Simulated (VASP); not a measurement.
# AgIr with SCAN + D3: from relaxation to properties, part 4 of 4

Wanted: the relaxed cell of AgIr and its properties. The cell is invented: it takes the structure of a Materials Project entry for AgPt (space group 166 there), with some of its atoms replaced by other elements, volume scaled by an estimate. It may not be a known or stable phase.

VASP 6.6.1, plane waves and PAW; the level of theory is named at each step.

So far. Step 6 (Density of states (SCAN + D3)): The finer mesh and the other smearing move the Fermi level by +0.04 eV from the 10×10×10 run, a small shift, which tests the Fermi level alone. Of the states within 0.3 eV of the Fermi level, the largest shares in the PAW spheres are Ir d 78 % and Ag d 11 %. The rest lies in smaller channels or between the spheres. The relaxed cell has a = 2.702, c = 14.164 Å (conventional setting).

**8. Bands along the symmetry lines (SCAN + D3 + SOC)**

This step: SCAN with D3, spin-orbit coupling; plane waves and PAW (Ir, Ag); invented cell (VASP 6.6.1).

Levels along the symmetry lines show where the bands peak and cross; KPOINTS_OPT computes them in the converged potential. Spin-orbit coupling needs spinors and the noncollinear program, where each band holds one electron.

Input file INCAR:

```
SYSTEM = AgIr
PREC = Accurate
ENCUT = 400
EDIFF = 1E-06
NELM = 100
ISMEAR = 1
SIGMA = 0.2
LREAL = .FALSE.
ALGO = Normal
METAGGA = SCAN
IVDW = 11
LASPH = .TRUE.
LNONCOLLINEAR = .TRUE.
MAGMOM = 0 0 0 0 0 0
NBANDS = 32
GGA_COMPAT = .FALSE.
LSORBIT = .TRUE.
LMAXMIX = 4
LORBIT = 11
LWAVE = .FALSE.
LCHARG = .FALSE.
```

Input file POSCAR:

```
AgIr
1.0
    1.3511630755      0.7800941811      4.7212362963
   -1.3511630755      0.7800941811      4.7212362963
    0.0000000000     -1.5601893540      4.7212362980
Ir Ag
1 1
Direct
    0.5000000000      0.5000000000      0.5000000000
    0.0000000000      0.0000000000      0.0000000000
```

Input file KPOINTS:

```
Automatic mesh
0
Gamma
8 8 8
0 0 0
```

Input file KPOINTS_OPT:

```
Line mode
16
Line-mode
Reciprocal
  0.00000000   0.00000000   0.00000000 GAMMA
  0.50000000   0.00000000   0.00000000 L

  0.50000000   0.00000000   0.00000000 L
  0.50000000   0.18486752  -0.18486752 B1

  0.81513248   0.50000000   0.18486752 B
  0.50000000   0.50000000   0.50000000 Z

  0.50000000   0.50000000   0.50000000 Z
  0.00000000   0.00000000   0.00000000 GAMMA

  0.00000000   0.00000000   0.00000000 GAMMA
  0.34243376   0.00000000  -0.34243376 X

  0.65756624   0.34243376   0.00000000 Q
  0.50000000   0.50000000   0.00000000 F

  0.50000000   0.50000000   0.00000000 F
  0.65756624   0.65756624   0.18486752 P1

  0.65756624   0.65756624   0.18486752 P1
  0.50000000   0.50000000   0.50000000 Z

  0.50000000   0.00000000   0.00000000 L
  0.81513248   0.34243376   0.34243376 P
```

The projector-augmented-wave data sets are Ir and Ag (PBE family, release 64).

Launch:

```console
mpirun -np 1 vasp_ncl
```

The program printed:

```text
[... set-up lines as in an earlier step ...]
 entering main loop
       N       E                     dE             d eps       ncg     rms          rms(c)
DAV:   1     0.555192965270E+02    0.55519E+02   -0.83476E+03  4192   0.105E+03
DAV:   2    -0.102283219001E+03   -0.15780E+03   -0.14614E+03  4240   0.319E+02
DAV:   3    -0.106538160228E+03   -0.42549E+01   -0.41963E+01  5168   0.619E+01
DAV:   4    -0.106593777658E+03   -0.55617E-01   -0.55588E-01  4784   0.669E+00
[...]
DAV:  16    -0.102309530302E+03   -0.39771E-05   -0.74121E-07  3312   0.150E-02    0.363E-03
DAV:  17    -0.102309534845E+03   -0.45428E-05   -0.41311E-07  2664   0.115E-02    0.145E-03
DAV:  18    -0.102309534345E+03    0.49940E-06   -0.10821E-07  2400   0.512E-03
   1 F= -.10270301E+03 E0= -.10270019E+03  d E =-.845469E-02  mag=     0.0000     0.0000    -0.0000
 Start KPOINTS_OPT (optional k-point list driver)
k-point batch [1-65\144]
       N       E                     dE             ncg
DAV:   1     0.171279872177E+05   -0.10355E+05     4160
DAV:   2     0.662621000696E+04   -0.10502E+05     4192
DAV:   3     0.635816591974E+04   -0.26804E+03     5184
DAV:   4     0.635392973597E+04   -0.42362E+01     5216
DAV:   5     0.635380996092E+04   -0.11978E+00     5048
DAV:   6     0.635380328764E+04   -0.66733E-02     6096
DAV:   7     0.635380324277E+04   -0.44867E-04     4592
DAV:   8     0.635380324079E+04   -0.19798E-05     3344
DAV:   9     0.635380324075E+04   -0.43300E-07     3192
k-point batch [66-130\144]
       N       E                     dE             ncg
DAV:   1     0.172664605298E+05   -0.23510E+05     4168
DAV:   2     0.711651032663E+04   -0.10150E+05     4224
DAV:   3     0.682914438086E+04   -0.28737E+03     5144
```

It took 21 min on 1 MPI rank of Intel Xeon Platinum 8375C at 2.90GHz (Ice Lake), shared host.

The run was cut off at its time limit.

The self-consistent loop had finished, and the limit fell in the path of KPOINTS_OPT; fewer path points or more time would be the way on.

**9. Vibrations at Γ (SCAN + D3)**

This step: SCAN with D3; plane waves and PAW (Ir, Ag); invented cell (VASP 6.6.1).

Zone-centre modes test whether the atoms sit at a minimum within this cell. IBRION = 6 takes the force constants from differences of forces between displaced cells, so the forces must be tight.

Input file INCAR:

```
SYSTEM = AgIr
PREC = Accurate
ENCUT = 400
EDIFF = 1E-08
NELM = 100
ISMEAR = 1
SIGMA = 0.2
LREAL = .FALSE.
ALGO = Normal
METAGGA = SCAN
IVDW = 11
LASPH = .TRUE.
LORBIT = 11
LWAVE = .FALSE.
LCHARG = .FALSE.
IBRION = 6
NFREE = 2
POTIM = 0.015
ISIF = 2
NSW = 1
```

POSCAR is that of step 8.

Input file KPOINTS:

```
Automatic mesh
0
Gamma
10 10 10
0 0 0
```

Launch:

```console
mpirun -np 1 vasp_std
```

The program printed:

```text
[... set-up lines as in an earlier step ...]
 entering main loop
       N       E                     dE             d eps       ncg     rms          rms(c)
[... 15 cycles as in an earlier step ...]
DAV:  16    -0.101783354413E+03    0.32920E-06   -0.68573E-07  4818   0.121E-02    0.111E-03
DAV:  17    -0.101783356016E+03   -0.16039E-05   -0.58377E-08  3800   0.287E-03    0.462E-04
DAV:  18    -0.101783356113E+03   -0.96927E-07   -0.10324E-08  2110   0.163E-03    0.394E-04
DAV:  19    -0.101783355962E+03    0.15100E-06   -0.42483E-09  1852   0.144E-03    0.108E-04
DAV:  20    -0.101783355946E+03    0.16664E-07   -0.15029E-09  1834   0.520E-04    0.730E-05
DAV:  21    -0.101783355931E+03    0.14391E-07   -0.41482E-10  1804   0.398E-04    0.389E-05
DAV:  22    -0.101783355934E+03   -0.28481E-08   -0.33658E-11  1780   0.630E-05
   1 F= -.10217683E+03 E0= -.10217452E+03  d E =-.693542E-02
 Found     4 degrees of freedom:
 Finite differences POTIM= 0.01500 DOF=   4
[...]
N       E                     dE             d eps       ncg     rms          rms(c)
DAV:   1    -0.101785910496E+03   -0.25546E-02   -0.97367E-01  7896   0.604E+00    0.101E-01
DAV:   2    -0.101783365463E+03    0.25450E-02   -0.87731E-03  8892   0.101E+00    0.581E-02
DAV:   3    -0.101783167337E+03    0.19813E-03   -0.40543E-04  9996   0.205E-01    0.267E-02
DAV:   4    -0.101783157392E+03    0.99450E-05   -0.88131E-05  9242   0.111E-01    0.633E-03
[...]
DAV:   8    -0.101783157296E+03    0.93894E-07   -0.39196E-08  8976   0.162E-03    0.226E-04
DAV:   9    -0.101783157408E+03   -0.11151E-06   -0.30266E-09  4530   0.532E-04    0.771E-05
DAV:  10    -0.101783157400E+03    0.74817E-08   -0.50597E-10  4332   0.239E-04
   2 F= -.10217663E+03 E0= -.10217432E+03  d E =-.692937E-02
 Finite differences progress:
  Degree of freedom:   1/  4
  Displacement:        1/  2
  Total:               1/  8
[...]
N       E                     dE             d eps       ncg     rms          rms(c)
DAV:   1    -0.101795858984E+03   -0.12702E-01   -0.21364E+00  7896   0.858E+00    0.228E-01
DAV:   2    -0.101783941723E+03    0.11917E-01   -0.30817E-02  8310   0.180E+00    0.129E-01
DAV:   3    -0.101783346799E+03    0.59492E-03   -0.13923E-03 10574   0.527E-01    0.751E-02
DAV:   4    -0.101783154469E+03    0.19233E-03   -0.55311E-04  8676   0.227E-01    0.192E-02
[...]
DAV:  10    -0.101783157426E+03   -0.33678E-07   -0.45217E-09  4434   0.786E-04    0.967E-05
DAV:  11    -0.101783157393E+03    0.33082E-07   -0.75189E-10  4290   0.364E-04    0.476E-05
DAV:  12    -0.101783157394E+03   -0.11569E-08   -0.20335E-10  4296   0.148E-04
   3 F= -.10217663E+03 E0= -.10217432E+03  d E =-.692938E-02
 Finite differences progress:
  Degree of freedom:   1/  4
  Displacement:        2/  2
  Total:               2/  8
[...]
N       E                     dE             d eps       ncg     rms          rms(c)
DAV:   1    -0.101784803212E+03   -0.16458E-02   -0.20356E+00  3248   0.874E+00    0.143E-01
 hard stop encountered!  aborting job ...
 -----------------------------------------------------------------------------
|                                                                             |
|           W    W    AA    RRRRR   N    N  II  N    N   GGGG   !!!           |
|           W    W   A  A   R    R  NN   N  II  NN   N  G    G  !!!           |
|           W    W  A    A  R    R  N N  N  II  N N  N  G       !!!           |
|           W WW W  AAAAAA  RRRRR   N  N N  II  N  N N  G  GGG   !            |
|           WW  WW  A    A  R   R   N   NN  II  N   NN  G    G                |
|           W    W  A    A  R    R  N    N  II  N    N   GGGG   !!!           |
|                                                                             |
|     The electronic self-consistency was not achieved in the given           |
|     number of steps (NELM). The forces and other quantities evaluated       |
|     might not be reliable so examine the results carefully. If you find     |
|     spurious results, we suggest increasing NELM, if you were close to      |
|     convergence or switching to a different ALGO or adjusting the           |
|     density mixing parameters otherwise.                                    |
|                                                                             |
 -----------------------------------------------------------------------------

 soft stop encountered!  aborting job ...
```

It took 16 min on 1 MPI rank.

The run was stopped at its time limit, by a STOPCAR file.

More ranks or a longer limit would be the way on.

**10. What came out**

* relaxed volume: 14.93 Å³/atom
* relaxed conventional cell a, b, c: 2.702, 2.702, 14.164 Å; angles 90.0, 90.0, 120.0°
* space group after relaxing, within 0.02 Å: R-3m (No. 166)
* band gap: none, a metal
* DOS at the Fermi level: 2.35 states/eV/cell
* largest field gradient Vzz: 215.75 V/Å² on Ir1

With SCAN + D3, AgIr relaxes to 14.93 Å³/atom in space group R-3m (held by the symmetry of the run) and comes out as a metal. Not obtained: bands along the symmetry lines (SCAN + D3 + SOC), because the run hit its time limit. Not obtained: vibrations at Γ (SCAN + D3), because the run hit its time limit. Band structure (SCAN + D3): Of the bands kept, 2 cross the Fermi level on this path. Spin-orbit coupling is left out, and with elements this heavy it would split and shift bands near the Fermi level. No search among competing phases was made. All values are for a static lattice at zero temperature.

[Lines on the potential files, build, host, timing and source positions are cut from VASP's logs without a mark.]

[Logs are printed without paths, hosts, clocks, repeated set-up lines and the standing remarks that a program may print on its own settings, such as how far it seeks lower states.]

[Hosts, paths, dates, database ids (printed as entryN), source tags and the programs' standing remarks are cut or masked in the printed files.]

[A measured line is paired with the nearest computed mode of its activity, which favours agreement.]

[In band tables of VASP the shares of atoms and orbitals are scaled to a sum of 1 inside the atoms' spheres.]
